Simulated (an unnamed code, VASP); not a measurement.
## Cross-check of CePd3 between VASP and the unnamed code

One calculation is typed for both programs; each brings its own data sets and cutoff. How far apart do they land? The cell is taken from a series of VASP runs on this material, whose earlier steps may have relaxed, scaled or displaced it; both programs get it as it stands.

Program: the unnamed code. Level of theory: plane waves, with VASP 6.6.1 beside it; relaxation of cell and atoms at PBE and relaxation of cell and atoms at r2SCAN with rVV10. Results are calculated unless marked as measured.

In doubt: a part-filled 4f shell, where there is one, can sit in one of many states, so energies may not be the lowest and differences between runs may mislead; derivatives with an open 4f shell can jump between states, which bears on forces and vibrations.

## (1) The structure

Symmetry: Pm-3m, No. 221, cubic system. The conventional cell has a = 4.180 Å, b = 4.180 Å, c = 4.180 Å, α = 90.00°, β = 90.00°, γ = 90.00°. Ce has 12 Pd at 2.96 Å nearest. Nearest to Pd lie 4 Ce at 2.96 Å and 8 Pd at 2.96 Å. Farther neighbours are not listed.

As a file:

```xyz
4
Lattice="4.1797 0.0000 0.0000 0.0000 4.1797 0.0000 0.0000 0.0000 4.1797" Properties=species:S:1:pos:R:3 pbc="T T T"
Ce    0.0000    0.0000    0.0000
Pd    2.0898    2.0898    0.0000
Pd    0.0000    2.0898    2.0898
Pd    2.0898    0.0000    2.0898
```

## (2) VASP: relaxation of cell and atoms, PBE

The relaxed volume is the usual yardstick between codes: its relative difference is about their pressure difference at one cell divided by the bulk modulus.

Lines of VASP's logs that name or quote its potential files are left out.

Contents of INCAR:

```
SYSTEM = CePd3
PREC = Accurate
ENCUT = 450
EDIFF = 1E-06
NELM = 150
ISMEAR = 1
SIGMA = 0.15
LREAL = .FALSE.
ALGO = Normal
GGA = PE
NBANDS = 29
ISPIN = 2
MAGMOM = 1 0 0 0
LMAXMIX = 6
AMIX = 0.2
BMIX = 1E-04
AMIX_MAG = 0.8
BMIX_MAG = 1E-04
LORBIT = 11
LWAVE = .FALSE.
LCHARG = .FALSE.
KPAR = 4
IBRION = 2
NSW = 50
ISIF = 3
EDIFFG = -0.004
```

Contents of POSCAR:

```
CePd3
1.0
    4.1796889315      0.0000000000      0.0000000000
    0.0000000000      4.1796889315      0.0000000000
    0.0000000000      0.0000000000      4.1796889315
Ce Pd
1 3
Direct
    0.0000000000      0.0000000000      0.0000000000
    0.5000000000      0.5000000000      0.0000000000
    0.0000000000      0.5000000000      0.5000000000
    0.5000000000      0.0000000000      0.5000000000
```

Contents of KPOINTS:

```
Automatic mesh
0
Gamma
8 8 8
0 0 0
```

The projector-augmented-wave data sets are Ce and Pd (PBE family, release 64).

On the command line:

```
$ mpirun -np 4 vasp_std
```

Numbers of over 12 decimals in the logs are rounded to 6 here.

The program printed:

```text
[banner, memory and clock lines left out]
running    4 mpi-ranks, on    1 nodes
 distrk:  each k-point on    1 cores,    4 groups
 distr:  one band on    1 cores,    1 groups

 POSCAR found type information on POSCAR CePd
 POSCAR found :  2 types and       4 ions
 LDA part: xc-table for (Slater+PW92), standard interpolation
 POSCAR, INCAR and KPOINTS ok, starting setup
 FFT: planning ... GRIDC
 FFT: planning ... GRID_SOFT
 FFT: planning ... GRID
 WAVECAR not read
 entering main loop
       N       E                     dE             d eps       ncg     rms          rms(c)
DAV:   1     0.308070628387E+03    0.30807E+03   -0.17299E+04  4068   0.157E+03
DAV:   2     0.137422842747E+02   -0.29433E+03   -0.27109E+03  4843   0.320E+02
DAV:   3    -0.243056321432E+02   -0.38048E+02   -0.34532E+02  5049   0.106E+02
DAV:   4    -0.261937142097E+02   -0.18881E+01   -0.18295E+01  6478   0.232E+01
DAV:   5    -0.262877447706E+02   -0.94031E-01   -0.93963E-01  6287   0.450E+00    0.177E+01
DAV:   6    -0.250958276177E+02    0.11919E+01   -0.50379E+00  6140   0.118E+01    0.114E+01
DAV:   7    -0.250809665373E+02    0.14861E-01   -0.25789E+00  5682   0.126E+01    0.692E+00
DAV:   8    -0.248615863454E+02    0.21938E+00   -0.10308E+00  6524   0.117E+01    0.463E+00
DAV:   9    -0.248363109320E+02    0.25275E-01   -0.19360E-01  6294   0.406E+00    0.172E+00
DAV:  10    -0.248170957029E+02    0.19215E-01   -0.36632E-02  6194   0.202E+00    0.687E-01
DAV:  11    -0.248194237100E+02   -0.23280E-02   -0.11869E-02  6132   0.757E-01    0.491E-01
DAV:  12    -0.248195713182E+02   -0.14761E-03   -0.41017E-03  5820   0.416E-01    0.129E-01
DAV:  13    -0.248196101176E+02   -0.38799E-04   -0.22207E-04  6775   0.944E-02    0.586E-02
DAV:  14    -0.248196002133E+02    0.99043E-05   -0.11753E-04  5505   0.672E-02    0.412E-02
DAV:  15    -0.248196041775E+02   -0.39642E-05   -0.19196E-05  6242   0.308E-02    0.173E-02
DAV:  16    -0.248196050101E+02   -0.83257E-06   -0.18634E-06  3558   0.118E-02
   1 F= -.24819605E+02 E0= -.24829364E+02  d E =-.248196E+02  mag=     0.2608
 curvature:   0.00 expect dE= 0.000E+00 dE for cont linesearch  0.000E+00
 trial: gam= 0.00000 g(F)=  0.000E+00 g(S)=  0.260E-01 ort = 0.000E+00 (trialstep = 0.100E+01)
 search vector abs. value=  0.260E-01
 bond charge predicted
       N       E                     dE             d eps       ncg     rms          rms(c)
DAV:   1    -0.253902679696E+02   -0.57066E+00   -0.10076E+01  4270   0.237E+01    0.596E+00
DAV:   2    -0.249345102290E+02    0.45576E+00   -0.10681E+00  4823   0.803E+00    0.262E+00
DAV:   3    -0.248720868646E+02    0.62423E-01   -0.76938E-01  6401   0.626E+00    0.213E+00
DAV:   4    -0.248215064231E+02    0.50580E-01   -0.12495E-01  5772   0.364E+00    0.638E-01
DAV:   5    -0.248188945801E+02    0.26118E-02   -0.16177E-02  5780   0.755E-01    0.470E-01
DAV:   6    -0.248171036593E+02    0.17909E-02   -0.64761E-03  7093   0.298E-01    0.267E-01
DAV:   7    -0.248174198198E+02   -0.31616E-03   -0.20523E-03  6665   0.270E-01    0.191E-01
DAV:   8    -0.248176776504E+02   -0.25783E-03   -0.69053E-04  7575   0.143E-01    0.113E-01
DAV:   9    -0.248177447942E+02   -0.67144E-04   -0.47742E-04  6741   0.154E-01    0.359E-02
DAV:  10    -0.248177222535E+02    0.22541E-04   -0.13211E-04  6461   0.104E-01    0.252E-02
DAV:  11    -0.248177190051E+02    0.32484E-05   -0.15507E-05  5827   0.431E-02    0.358E-03
DAV:  12    -0.248177189649E+02    0.40245E-07   -0.13520E-06  3309   0.756E-03
   2 F= -.24817719E+02 E0= -.24827566E+02  d E =0.188605E-02  mag=     0.2538
 trial-energy change:    0.001886  1 .order    0.002145   -0.026036    0.030326
 step:   0.4688(harm=  0.4619)  dis= 0.00000  next Energy=   -24.825735 (dE=-0.613E-02)
 bond charge predicted
       N       E                     dE             d eps       ncg     rms          rms(c)
DAV:   1    -0.250054734284E+02   -0.18775E+00   -0.28602E+00  4211   0.127E+01    0.365E+00
DAV:   2    -0.249056741440E+02    0.99799E-01   -0.43404E-01  5226   0.685E+00    0.246E+00
DAV:   3    -0.248397411031E+02    0.65933E-01   -0.28538E-01  6031   0.461E+00    0.126E+00
DAV:   4    -0.248272486887E+02    0.12492E-01   -0.60917E-02  5431   0.203E+00    0.432E-01
DAV:   5    -0.248264642385E+02    0.78445E-03   -0.37149E-03  5779   0.461E-01    0.335E-01
DAV:   6    -0.248256665116E+02    0.79773E-03   -0.11542E-03  6469   0.134E-01    0.233E-01
DAV:   7    -0.248256107582E+02    0.55753E-04   -0.14658E-03  7201   0.155E-01    0.106E-01
DAV:   8    -0.248256387049E+02   -0.27947E-04   -0.20855E-04  5131   0.922E-02    0.705E-02
DAV:   9    -0.248256559740E+02   -0.17269E-04   -0.14559E-04  7007   0.699E-02    0.303E-02
DAV:  10    -0.248256515726E+02    0.44014E-05   -0.11089E-05  6062   0.271E-02    0.251E-02
DAV:  11    -0.248256483578E+02    0.32149E-05   -0.10425E-05  5305   0.273E-02    0.679E-03
DAV:  12    -0.248256475024E+02    0.85537E-06   -0.14716E-06  2933   0.760E-03
   3 F= -.24825648E+02 E0= -.24835472E+02  d E =-.604249E-02  mag=     0.2570
 curvature:  -0.23 expect dE=-0.676E-06 dE for cont linesearch -0.676E-06
 trial: gam=-0.01049 g(F)=  0.198E-64 g(S)=  0.293E-05 ort = 0.276E-03 (trialstep = 0.894E+00)
 search vector abs. value=  0.429E-09
 reached required accuracy - stopping structural energy minimisation
```

From OUTCAR (step 2):

```text
ion  position               nearest neighbor table
   1  0.000  0.000  0.000-   2 2.96   3 2.96   4 2.96   3 2.96   4 2.96   2 2.96   3 2.96   3 2.96
                             2 2.96   4 2.96   4 2.96   2 2.96
   2  0.500  0.500  0.000-   1 2.96   3 2.96   4 2.96   3 2.96   4 2.96   1 2.96   4 2.96   4 2.96
                             1 2.96   3 2.96   3 2.96   1 2.96
   3  0.000  0.500  0.500-   1 2.96   2 2.96   4 2.96   1 2.96   2 2.96   1 2.96   4 2.96   1 2.96
                             2 2.96   4 2.96   2 2.96   4 2.96
   4  0.500  0.000  0.500-   1 2.96   2 2.96   3 2.96   1 2.96   2 2.96   2 2.96   3 2.96   2 2.96
                             1 2.96   3 2.96   1 2.96   3 2.96

  LATTYP: Found a simple cubic cell.
 ALAT       =     4.1796889315

 Subroutine GETGRP returns: Found 48 space group operations
 (whereof 48 operations were pure point group operations)

The static configuration has the point symmetry O_h .

 Found     35 irreducible k-points:

   k-points           NKPTS =     35   k-points in BZ     NKDIM =     35   number of bands    NBANDS=     29

   dimension x,y,z NGX =    30 NGY =   30 NGZ =   30
   dimension x,y,z NGXF=    60 NGYF=   60 NGZF=   60

   ENCUT  =  450.0 eV  33.07 Ry    5.75 a.u.   7.23  7.23  7.23*2*pi/ulx,y,z

   NELECT =      42.0000    total number of electrons

 k-points in reciprocal lattice and weights: Automatic mesh
   0.00000000  0.00000000  0.00000000       0.002
   0.12500000  0.00000000  0.00000000       0.012
   0.25000000  0.00000000  0.00000000       0.012
   0.37500000  0.00000000  0.00000000       0.012
   0.50000000  0.00000000  0.00000000       0.006
   0.12500000  0.12500000  0.00000000       0.023
   0.25000000  0.12500000  0.00000000       0.047
   0.37500000  0.12500000  0.00000000       0.047
   0.50000000  0.12500000  0.00000000       0.023
[...]
0.50000000  0.50000000  0.37500000       0.012
   0.50000000  0.50000000  0.50000000       0.002

 average (electrostatic) potential at core
       1 -74.6075       2 -71.0995       3 -71.0995       4 -71.0995

 E-fermi :   9.8142

 spin component 1
 k-point     1 :       0.0000    0.0000    0.0000
  band No.  band energies     occupation
    ...
     22       9.7456      0.84551
     23       9.7456      0.84551
     24       9.8061      0.54556
     25       9.8061      0.54556
     26       9.8061      0.54556
     27       9.9016      0.08769
     28      12.5323     -0.00000
     29      12.5323     -0.00000

 k-point     2 :       0.1250    0.0000    0.0000
  band No.  band energies     occupation
    ...
     20       8.8506      1.00000
     21       9.7673      0.75073
     22       9.7680      0.74739
     23       9.7680      0.74739
     24       9.7841      0.66560
     25       9.8694      0.21054
     26       9.8694      0.21054
     27       9.9237      0.02999
     28      11.7637     -0.00000
     29      12.4333     -0.00000

 k-point     3 :       0.2500    0.0000    0.0000
  band No.  band energies     occupation
    ...
     17       7.9609      1.00000
     18       7.9609      1.00000
     19       8.0947      1.00000
     20       8.8513      1.00000
     21       9.5048      1.00650
     22       9.8339      0.38980
     23       9.8339      0.38980
     24       9.8827      0.15439
     25       9.9554     -0.01797
     26       9.9554     -0.01797
    ...

 k-point     4 :       0.3750    0.0000    0.0000
  band No.  band energies     occupation
    ...
     17       7.4418      1.00000
     18       7.5183      1.00000
     19       8.0350      1.00000
     20       8.6245      1.00000
     21       8.8519      1.00000
     22       9.9395      0.00132
     23       9.9395      0.00132
     24       9.9960     -0.03543
     25      10.0235     -0.03193
     26      10.0275     -0.03092
    ...

 k-point     5 :       0.5000    0.0000    0.0000
  band No.  band energies     occupation
    ...
     17       7.2714      1.00000
     18       7.7316      1.00000
     19       7.8208      1.00000
     20       8.0257      1.00000
     21       8.8522      1.00000
     22       9.9802     -0.03297
     23       9.9802     -0.03297
     24      10.0430     -0.02651
     25      10.0502     -0.02428
     26      10.1124     -0.00831
    ...

 k-point     6 :       0.1250    0.1250    0.0000
  band No.  band energies     occupation
    ...
     20       8.7343      1.00000
     21       9.7448      0.84880
     22       9.7964      0.59921
     23       9.8017      0.57003
     24       9.8075      0.53731
     25       9.9076      0.06982
     26       9.9092      0.06544
     27       9.9456     -0.00704
     28      11.7590     -0.00000
     29      11.7769     -0.00000

  Total       -0.0089944     -0.0089944     -0.0089944      0.0000000     -0.0000000     -0.0000000
  in kB       -0.2002240     -0.2002240     -0.2002240      0.0000000     -0.0000000     -0.0000000
  external PRESSURE =      -0.2002240 kB  Pullay stress =       0.0000000 kB

  energy-cutoff  :      450.00
  volume of cell :       71.97
      direct lattice vectors                 reciprocal lattice vectors
     4.159641809 -0.000000000  0.000000000     0.240405315  0.000000000  0.000000000
    -0.000000000  4.159641809  0.000000000     0.000000000  0.240405315  0.000000000
    -0.000000000 -0.000000000  4.159641809    -0.000000000 -0.000000000  0.240405315

 POSITION                                       TOTAL-FORCE (eV/Angst)
 -----------------------------------------------------------------------------------
      0.00000      0.00000      0.00000         0.000000      0.000000      0.000000
      2.07982      2.07982      0.00000         0.000000      0.000000      0.000000
     -0.00000      2.07982      2.07982        -0.000000     -0.000000      0.000000
      2.07982     -0.00000      2.07982        -0.000000     -0.000000      0.000000
 -----------------------------------------------------------------------------------
    total drift:                                0.000000      0.000000     -0.000000

  FREE ENERGIE OF THE ION-ELECTRON SYSTEM (eV)
  ---------------------------------------------------
  free  energy   TOTEN  =       -24.8256475024 eV

  energy  without entropy=      -24.8551223592  energy(sigma->0) =      -24.83547245

 reached required accuracy - stopping structural energy minimisation

 total charge
# of ion       s       p       d       f       tot
--------------------------------------------------
    1        2.084   5.678   0.975   1.010   9.747
    2        0.502   0.390   8.531   0.000   9.423
    3        0.502   0.390   8.531   0.000   9.423
    4        0.502   0.390   8.531   0.000   9.423
--------------------------------------------------
tot          3.591   6.846  26.568   1.010  38.015

 magnetization (x)
# of ion       s       p       d       f       tot
--------------------------------------------------
    1       -0.001  -0.001   0.004   0.295   0.297
    2       -0.001  -0.001  -0.014   0.000  -0.016
    3       -0.001  -0.001  -0.014   0.000  -0.016
    4       -0.001  -0.001  -0.014   0.000  -0.016
--------------------------------------------------
tot         -0.004  -0.003  -0.039   0.295   0.249

[... 6 further parts left out ...]
```

Without U or exact exchange, f electrons of an open shell come out too delocalised.

[end of part 1 of 3]

[Lines on the potential files, build, host, timing and source positions are cut from VASP's logs without a mark.]

[Logs are printed without paths, hosts, clocks, repeated set-up lines and the standing remarks that a program may print on its own settings, such as how far it seeks lower states.]

[Hosts, paths, dates, database ids (printed as entryN), source tags and the programs' standing remarks are cut or masked in the printed files.]
